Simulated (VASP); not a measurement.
# BiClO (P4/nmm) in VASP: notebook

One crystal, BiClO, is run at these levels: PBEsol; tasks: single point.

All numbers are computed with VASP 6.6.1; they aren't measurements. Logs are shortened: lines on timing, memory, paths and dates and some standing lists are left out, and cuts for length are marked.

### 1 The crystal as given

Symmetry: P4/nmm, No. 129, tetragonal system. Conventional cell: a = 3.787 Å, b = 3.787 Å, c = 6.801 Å, α = 90.00°, β = 90.00°, γ = 90.00°. Bi (site symmetry 4mm) is surrounded by 4 O at 2.27 Å. Cl (site symmetry 4mm) is surrounded by 5 Bi at 2.94 to 3.07 Å and 4 O at 3.11 Å and 4 Cl at 3.26 Å. O (site symmetry -4m2) has 4 Bi at 2.27 Å as nearest neighbours.

### 2 Single point, PBEsol

File INCAR:

```
ALGO = Normal ; EDIFF = 1E-6
ENCUT = 520 ; GGA = PS
ISIF = 2 ; ISMEAR = 0
LASPH = True ; LCHARG = True
LELF = True ; LREAL = False
LVHAR = True ; LWAVE = False
NBANDS = 37 ; NELM = 80
PREC = Accurate ; SIGMA = 0.02
```

File KPOINTS:

```
k-points
0
Gamma
  6 6 4
```

File POSCAR:

```
BiClO
1.0
    3.7865921781      0.0000000000      0.0000000000
    0.0000000000      3.7865921781      0.0000000000
    0.0000000000      0.0000000000      6.8013080001
Bi Cl O
2 2 2
Direct
    0.5000000000      0.0000000000      0.3155371412
    0.0000000000      0.5000000000      0.6844628588
    0.0000000000      0.5000000000      0.1363457520
    0.5000000000      0.0000000000      0.8636542480
    0.0000000000      0.0000000000      0.5000000000
    0.5000000000      0.5000000000      0.5000000000
```

Potentials or basis: VASP PAW PBE potentials, release 64 (Bi_d, Cl, O).

On the command line:

```console
$ cat potpaw_PBE.64/Bi_d/POTCAR potpaw_PBE.64/Cl/POTCAR potpaw_PBE.64/O/POTCAR > POTCAR
$ mpirun -np 1 vasp_std > vasp.out
```

OUTCAR:

```text
EDIFF = 1E-6
   ENCUT = 520
   GGA = PS
   ISIF = 2
   ISMEAR = 0
   LASPH = True
   LREAL = False
   NELM = 80
   PREC = Accurate

 ion  position               nearest neighbor table
   1  0.500  0.000  0.316-   5 2.27   6 2.27   6 2.27   5 2.27   3 2.94   3 2.94   3 2.94   3 2.94
                             4 3.07   2 3.67   2 3.67   2 3.67   2 3.67
   2  0.000  0.500  0.684-   5 2.27   6 2.27   5 2.27   6 2.27   4 2.94   4 2.94   4 2.94   4 2.94
                             3 3.07   1 3.67   1 3.67   1 3.67   1 3.67
   3  0.000  0.500  0.136-   1 2.94   1 2.94   1 2.94   1 2.94   2 3.07
   4  0.500  0.000  0.864-   2 2.94   2 2.94   2 2.94   2 2.94   1 3.07
   5  0.000  0.000  0.500-   1 2.27   2 2.27   2 2.27   1 2.27
   6  0.500  0.500  0.500-   1 2.27   2 2.27   1 2.27   2 2.27

  LATTYP: Found a simple tetragonal cell.
 ALAT       =     3.7865921781
 C/A-ratio  =     1.7961554031

  Lattice vectors:

 A1 = (   3.7865921781,   0.0000000000,   0.0000000000)
 A2 = (   0.0000000000,   3.7865921781,   0.0000000000)
 A3 = (   0.0000000000,   0.0000000000,   6.8013080001)

Analysis of symmetry for initial positions (statically):
=====================================================================
 Subroutine PRICEL returns:
 Original cell was already a primitive cell.

 Routine SETGRP: Setting up the symmetry group for a
 simple tetragonal supercell.

 Subroutine GETGRP returns: Found 16 space group operations
 (whereof  8 operations were pure point group operations)
 out of a pool of 16 trial point group operations.

The static configuration has the point symmetry D_2d.
 The point group associated with its full space group is D_4h.

Analysis of symmetry for dynamics (positions and initial velocities):
=====================================================================
 Subroutine PRICEL returns:
 Original cell was already a primitive cell.

 Routine SETGRP: Setting up the symmetry group for a
 simple tetragonal supercell.

 Subroutine GETGRP returns: Found 16 space group operations
 (whereof  8 operations were pure point group operations)
 out of a pool of 16 trial point group operations.

The dynamic configuration has the point symmetry D_2d.
 The point group associated with its full space group is D_4h.

 Subroutine INISYM returns: Found 16 space group operations
 (whereof  8 operations are pure point group operations),
 and found     1 'primitive' translations

----------------------------------------------------------------------------------------

                                     Primitive cell

  volume of cell :      97.5191

  direct lattice vectors                    reciprocal lattice vectors
     3.786592178  0.000000000  0.000000000     0.264089702  0.000000000  0.000000000
     0.000000000  3.786592178  0.000000000     0.000000000  0.264089702  0.000000000
     0.000000000  0.000000000  6.801308000     0.000000000  0.000000000  0.147030542

  length of vectors
     3.786592178  3.786592178  6.801308000     0.264089702  0.264089702  0.147030542

  position of ions in fractional coordinates (direct lattice)
     0.500000000  0.000000000  0.315537141
     0.000000000  0.500000000  0.684462859
     0.000000000  0.500000000  0.136345752
     0.500000000  0.000000000  0.863654248
     0.000000000  0.000000000  0.500000000
     0.500000000  0.500000000  0.500000000

  ion indices of the primitive-cell ions
   primitive index   ion index
                 1           1
                 2           2
                 3           3
                 4           4
                 5           5
                 6           6

----------------------------------------------------------------------------------------

 KPOINTS: k-points

Automatic generation of k-mesh.
 Grid dimensions read from file:
 generate k-points for:    6    6    4

 Generating k-lattice:

  Cartesian coordinates                     Fractional coordinates (reciprocal lattice)
     0.044014950  0.000000000  0.000000000     0.166666667  0.000000000  0.000000000
     0.000000000  0.044014950  0.000000000     0.000000000  0.166666667  0.000000000
     0.000000000  0.000000000  0.036757635     0.000000000  0.000000000  0.250000000

  Length of vectors
     0.044014950  0.044014950  0.036757635

  Shift w.r.t. Gamma in fractional coordinates (k-lattice)
     0.000000000  0.000000000  0.000000000

 Subroutine IBZKPT returns following result:
 ===========================================

 Found     30 irreducible k-points:

 Following reciprocal coordinates:
            Coordinates               Weight
  0.000000  0.000000  0.000000      1.000000
  0.166667  0.000000  0.000000      4.000000
  0.333333  0.000000  0.000000      4.000000
  0.500000  0.000000  0.000000      2.000000
  0.166667  0.166667  0.000000      4.000000
  0.333333  0.166667  0.000000      8.000000
[... 16 lines left out ...]
  0.333333  0.000000  0.500000      4.000000
  0.500000  0.000000  0.500000      2.000000
 [... further k-points ...]
   k-points           NKPTS =     30   k-points in BZ     NKDIM =     30   number of bands    NBANDS=     37
   number of dos      NEDOS =    301   number of ions     NIONS =      6
   total plane-waves  NPLWV =  42336
   dimension x,y,z NGX =    28 NGY =   28 NGZ =   54
   dimension x,y,z NGXF=    56 NGYF=   56 NGZF=  108
   ions per type =               2   2   2
   NGX,Y,Z   is equivalent  to a cutoff of  12.29, 12.29, 13.20 a.u.
   NGXF,Y,Z  is equivalent  to a cutoff of  24.59, 24.59, 26.40 a.u.
 SYSTEM =  unknown system
   PREC   = accura    normal or accurate (medium, high low for compatibility)
   ISTART =      0    job   : 0-new  1-cont  2-samecut
   ICHARG =      2    charge: 1-file 2-atom 10-const
   ISPIN  =      1    spin polarized calculation?
   LNONCOLLINEAR =      F non collinear calculations
   LSORBIT =      F    spin-orbit coupling
   LASPH  =      T    aspherical Exc in radial PAW
   ENCUT  =  520.0 eV  38.22 Ry    6.18 a.u.   7.04  7.04 12.65*2*pi/ulx,y,z
   NELM   =     80;   NELMIN=  2; NELMDL= -5     # of ELM steps
   EDIFF  = 0.1E-05   stopping-criterion for ELM
   LREAL  =      F    real-space projection
   EDIFFG = 0.1E-04   stopping-criterion for IOM
   NSW    =      0    number of steps for IOM
   IBRION =     -1    ionic relax: 0-MD 1-quasi-New 2-CG
   NFREE  =      0    steps in history (QN), initial steepest desc. (CG)
   ISIF   =      2    stress and relaxation
   ISYM   =      2    0-nonsym 1-usesym 2-fastsym
   POTIM  = 0.5000    time-step for ionic-motion
   TEBEG  =    0.0;   TEEND  =   0.0 temperature during run
   PSTRESS=    0.0 pullay stress
   NELECT =      56.0000    total number of electrons
   NUPDOWN=      -1.0000    fix difference up-down
   EMIN   =  10.00;   EMAX   =-10.00  energy-range for DOS
   EFERMI =   0.00;   METHOD = LEGACY
   ISMEAR =     0;   SIGMA  =   0.02  broadening in eV -4-tet -1-fermi 0-gaus
   EFERMI_NEDOS =   21; number of points for ismear=-14 and -15
   IALGO  =     38    algorithm
   IMIX   =      4    mixing-type and parameters
     AMIX     =   0.40;   BMIX     =  1.00
     AMIX_MAG =   1.60;   BMIX_MAG =  1.00
  volume/ion in A,a.u.               =      16.25       109.68
  Fermi-wavevector in a.u.,A,eV,Ry     =   1.360737  2.571421 25.192635  1.851606
  Thomas-Fermi vector in A             =   2.487374
   LORBIT       =      0    0 simple, 1 ext, 2 COOP (PROOUT), +10 PAW based schemes
   GGA     = PS    functional components
   LHFCALC =     F    Hartree Fock is set to
   AEXX    =    0.0000 exact exchange contribution
   IVDW    =     0    specifies the selected vdW correction
   LEPSILON=     F    determine dielectric tensor
   LRPA    =     F    only Hartree local field effects (RPA)
 non-spin polarized calculation
 Gauss-broadening in eV      SIGMA  =   0.02
  energy-cutoff  :      520.00
  volume of cell :       97.52
 maximum number of plane-waves:      2650
   NGX = 15   NGY = 15   NGZ = 25

 number of electron      55.9999998 magnetization

 Free energy of the ion-electron system (eV)
  ---------------------------------------------------
  ext. energy  EPLUGINS =         0.00000000
  ---------------------------------------------------
  free energy    TOTEN  =       -30.48088962 eV

  energy without entropy =      -30.48088962  energy(sigma->0) =      -30.48088962

 E-fermi :   6.6536     XC(G=0): -11.2699

 val. band max:        6.5005086131   @ k =   0.3333   0.0000   0.5000
 cond. band min:       9.2076479429   @ k =   0.0000   0.0000   0.5000
 fundamental gap:      2.7071393298
 Fermi energy:         6.6536194403

 k-point     1 :       0.0000    0.0000    0.0000
  band No.  band energies     occupation
      1     -15.4094      2.00000
      2     -15.1401      2.00000
      3     -15.1251      2.00000
      4     -15.1251      2.00000
      5     -15.1084      2.00000
      6     -15.0609      2.00000
[... 29 lines left out ...]
     36      15.5577      0.00000
     37      16.2285      0.00000

 k-point     2 :       0.1667    0.0000    0.0000
  band No.  band energies     occupation
      1     -15.3975      2.00000
      2     -15.1345      2.00000
      3     -15.1259      2.00000
      4     -15.1219      2.00000
      5     -15.0941      2.00000
      6     -15.0859      2.00000
[... 29 lines left out ...]
     36      16.1145      0.00000
     37      16.2991      0.00000

 k-point     3 :       0.3333    0.0000    0.0000
  band No.  band energies     occupation
      1     -15.3714      2.00000
      2     -15.2263      2.00000
      3     -15.1204      2.00000
      4     -15.1152      2.00000
      5     -15.1017      2.00000
      6     -15.0911      2.00000
[... 29 lines left out ...]
     36      16.2874      0.00000
     37      16.5505      0.00000
[... 761 lines left out ...]
 k-point    23 :       0.3333    0.0000    0.5000
  band No.  band energies     occupation
      1     -15.3715      2.00000
      2     -15.2269      2.00000
      3     -15.1227      2.00000
      4     -15.1152      2.00000
      5     -15.1039      2.00000
      6     -15.0921      2.00000
[... 29 lines left out ...]
     36      16.9974      0.00000
     37      17.3453      0.00000

 k-point    24 :       0.5000    0.0000    0.5000
  band No.  band energies     occupation
      1     -15.3223      2.00000
      2     -15.3223      2.00000
      3     -15.1117      2.00000
      4     -15.1117      2.00000
      5     -15.1077      2.00000
      6     -15.1077      2.00000
[... 29 lines left out ...]
     36      17.0389      0.00000
     37      17.8630      0.00000

 [... further k-points ...]

------------------------ aborting loop because EDIFF is reached ----------------------------------------

  FORCE on cell =-STRESS in cart. coord.  units (eV):
  Direction    XX          YY          ZZ          XY          YZ          ZX
  --------------------------------------------------------------------------------------
  -------------------------------------------------------------------------------------
  Total        6.9155286      6.9155286      6.9005194      0.0000000     -0.0000000      0.0000000
  in kB      113.6178202    113.6178202    113.3712292      0.0000000     -0.0000000      0.0000000
  external PRESSURE =     113.5356232 kB  Pullay stress =       0.0000000 kB

 VOLUME and BASIS-vectors are now :
 -----------------------------------------------------------------------------
  energy-cutoff  :      520.00
  volume of cell :       97.52
      direct lattice vectors                 reciprocal lattice vectors
     3.786592178  0.000000000  0.000000000     0.264089702  0.000000000  0.000000000
     0.000000000  3.786592178  0.000000000     0.000000000  0.264089702  0.000000000
     0.000000000  0.000000000  6.801308000     0.000000000  0.000000000  0.147030542

 POSITION                                       TOTAL-FORCE (eV/Angst)
 -----------------------------------------------------------------------------------
      1.89330      0.00000      2.14607        -0.000000      0.000000     -0.063428
      0.00000      1.89330      4.65524         0.000000      0.000000      0.063428
      0.00000      1.89330      0.92733         0.000000      0.000000      0.000485
      1.89330      0.00000      5.87398         0.000000     -0.000000     -0.000485
      0.00000      0.00000      3.40065         0.000000      0.000000      0.000000
      1.89330      1.89330      3.40065         0.000000     -0.000000      0.000000
 -----------------------------------------------------------------------------------
    total drift:                                0.000000     -0.000000     -0.000000

  FREE ENERGIE OF THE ION-ELECTRON SYSTEM (eV)
  ---------------------------------------------------
  free  energy   TOTEN  =       -30.4808896190 eV

  energy  without entropy=      -30.4808896190  energy(sigma->0) =      -30.48088962
```

It took 63 s on 1 thread of Intel Xeon Platinum 8488C (Sapphire Rapids), shared host; peak memory 0.24 GiB.

What came out:

| Quantity | Value |
| --- | --- |
| Free energy | -30.4809 eV |
| Pressure | 11.4 GPa |
| Largest force | 0.063 eV/Å |
| Band gap on the k mesh | 2.71 eV, indirect (least direct gap 2.93 eV) |

Forces in eV/Å, atoms in the order of the input:
```
Bi   0.000  0.000 -0.063
Bi   0.000  0.000  0.063
Cl   0.000  0.000  0.000
Cl   0.000  0.000  0.000
O    0.000  0.000  0.000
O    0.000  0.000  0.000
```

Levels at points of the mesh, in eV from the valence-band top:
| k point | band 24 | band 25 | band 26 | band 27 | band 28 | band 29 | band 30 | band 31 | band 32 | band 33 |
| --- | --- | --- | --- | --- | --- | --- | --- | --- | --- | --- |
| (0.00, 0.00, 0.00) | -1.83 | -1.72 | -1.33 | -1.33 | -0.76 | 3.73 | 4.34 | 5.46 | 5.46 | 6.23 |
| (0.50, 0.00, 0.00) | -1.67 | -1.26 | -1.26 | -0.10 | -0.10 | 4.62 | 4.62 | 5.09 | 5.09 | 6.42 |
| (0.50, 0.50, 0.00) | -1.10 | -0.73 | -0.73 | -0.69 | -0.69 | 4.38 | 4.38 | 6.30 | 6.30 | 7.04 |
| (0.00, 0.00, 0.50) | -1.39 | -1.16 | -1.16 | -0.61 | -0.22 | 2.71 | 3.30 | 5.65 | 5.65 | 6.60 |
| (0.50, 0.00, 0.50) | -1.75 | -0.88 | -0.88 | -0.23 | -0.23 | 4.34 | 4.34 | 5.28 | 5.28 | 5.91 |
| (0.50, 0.50, 0.50) | -2.40 | -2.06 | -2.06 | -0.69 | -0.69 | 4.85 | 4.85 | 6.68 | 6.68 | 7.04 |

Caveat: the PAW data sets were made with another functional, which shifts forces and pressure a little; spin-orbit coupling is left out, which as a rule narrows the gap of such compounds by several tenths of an eV.

### 3 Single point, PBEsol

This run uses another cell than the first one, of 16.81 Å³/atom, 1.034 times its volume.

File INCAR:

```
SYSTEM = BiClO
  PREC = Accurate
  ENCUT = 520
  EDIFF = 1E-6
  ISMEAR = 0
  SIGMA = 0.02
  LREAL = .FALSE.
  LASPH = .TRUE.
  NELM = 60
  ALGO = Normal
  ISIF = 2
  LWAVE = .FALSE.
  LCHARG = .FALSE.
  GGA = PS
  NBANDS = 37
```

File KPOINTS:

```
regular mesh
0
G
  6 6 4
  0 0 0
```

File POSCAR:

```
BiClO
1.0
    3.8202496722      0.0000000000      0.0000000000
    0.0000000000      3.8202496722      0.0000000000
    0.0000000000      0.0000000000      6.9097881964
Bi Cl O
2 2 2
Direct
    0.5000000000      0.0000000000      0.3182557192
    0.0000000000      0.5000000000      0.6817442808
    0.0000000000      0.5000000000      0.1381195969
    0.5000000000      0.0000000000      0.8618804031
    0.0000000000      0.0000000000      0.5000000000
    0.5000000000      0.5000000000      0.5000000000
```

Potentials or basis: VASP PAW PBE potentials, release 64 (Bi_d, Cl, O).

On the command line:

```console
$ cat potpaw_PBE.64/Bi_d/POTCAR potpaw_PBE.64/Cl/POTCAR potpaw_PBE.64/O/POTCAR > POTCAR
$ mpirun -np 1 vasp_std > vasp.out
```

Wall time 67 s (1 thread of Intel Xeon Platinum 8488C (Sapphire Rapids), shared host); peak memory 0.24 GiB.

The run converged. Its results:

| Property | Result |
| --- | --- |
| Free energy | -30.6744 eV |
| Pressure | 7.3 GPa |
| Largest force | 0.057 eV/Å |
| Band gap on the k mesh | 2.68 eV, indirect (least direct gap 2.89 eV) |

Forces on the atoms (eV/Å):
```
Bi   0.000  0.000 -0.057
Bi   0.000  0.000  0.057
Cl   0.000  0.000 -0.005
Cl   0.000  0.000  0.005
O    0.000  0.000  0.000
O    0.000  0.000  0.000
```

Levels at points of the mesh, in eV from the valence-band top:
| k point | band 24 | band 25 | band 26 | band 27 | band 28 | band 29 | band 30 | band 31 | band 32 | band 33 |
| --- | --- | --- | --- | --- | --- | --- | --- | --- | --- | --- |
| (0.00, 0.00, 0.00) | -1.68 | -1.51 | -1.24 | -1.24 | -0.73 | 3.57 | 4.22 | 5.44 | 5.44 | 6.50 |
| (0.50, 0.00, 0.00) | -1.48 | -1.12 | -1.12 | -0.08 | -0.08 | 4.63 | 4.63 | 5.14 | 5.14 | 6.27 |
| (0.50, 0.50, 0.00) | -1.00 | -0.69 | -0.69 | -0.64 | -0.64 | 4.33 | 4.33 | 6.19 | 6.19 | 6.97 |
| (0.00, 0.00, 0.50) | -1.33 | -1.02 | -1.02 | -0.54 | -0.21 | 2.68 | 3.21 | 5.58 | 5.58 | 6.87 |
| (0.50, 0.00, 0.50) | -1.54 | -0.78 | -0.78 | -0.18 | -0.18 | 4.36 | 4.36 | 5.30 | 5.30 | 5.82 |
| (0.50, 0.50, 0.50) | -2.21 | -1.90 | -1.90 | -0.64 | -0.64 | 4.77 | 4.77 | 6.52 | 6.52 | 6.95 |

Caveat: the PAW data sets were made with another functional, which shifts forces and pressure a little; spin-orbit coupling is left out, which as a rule narrows the gap of such compounds by several tenths of an eV. A k mesh can miss the band edges.

(Continued in part 2 of 2.)
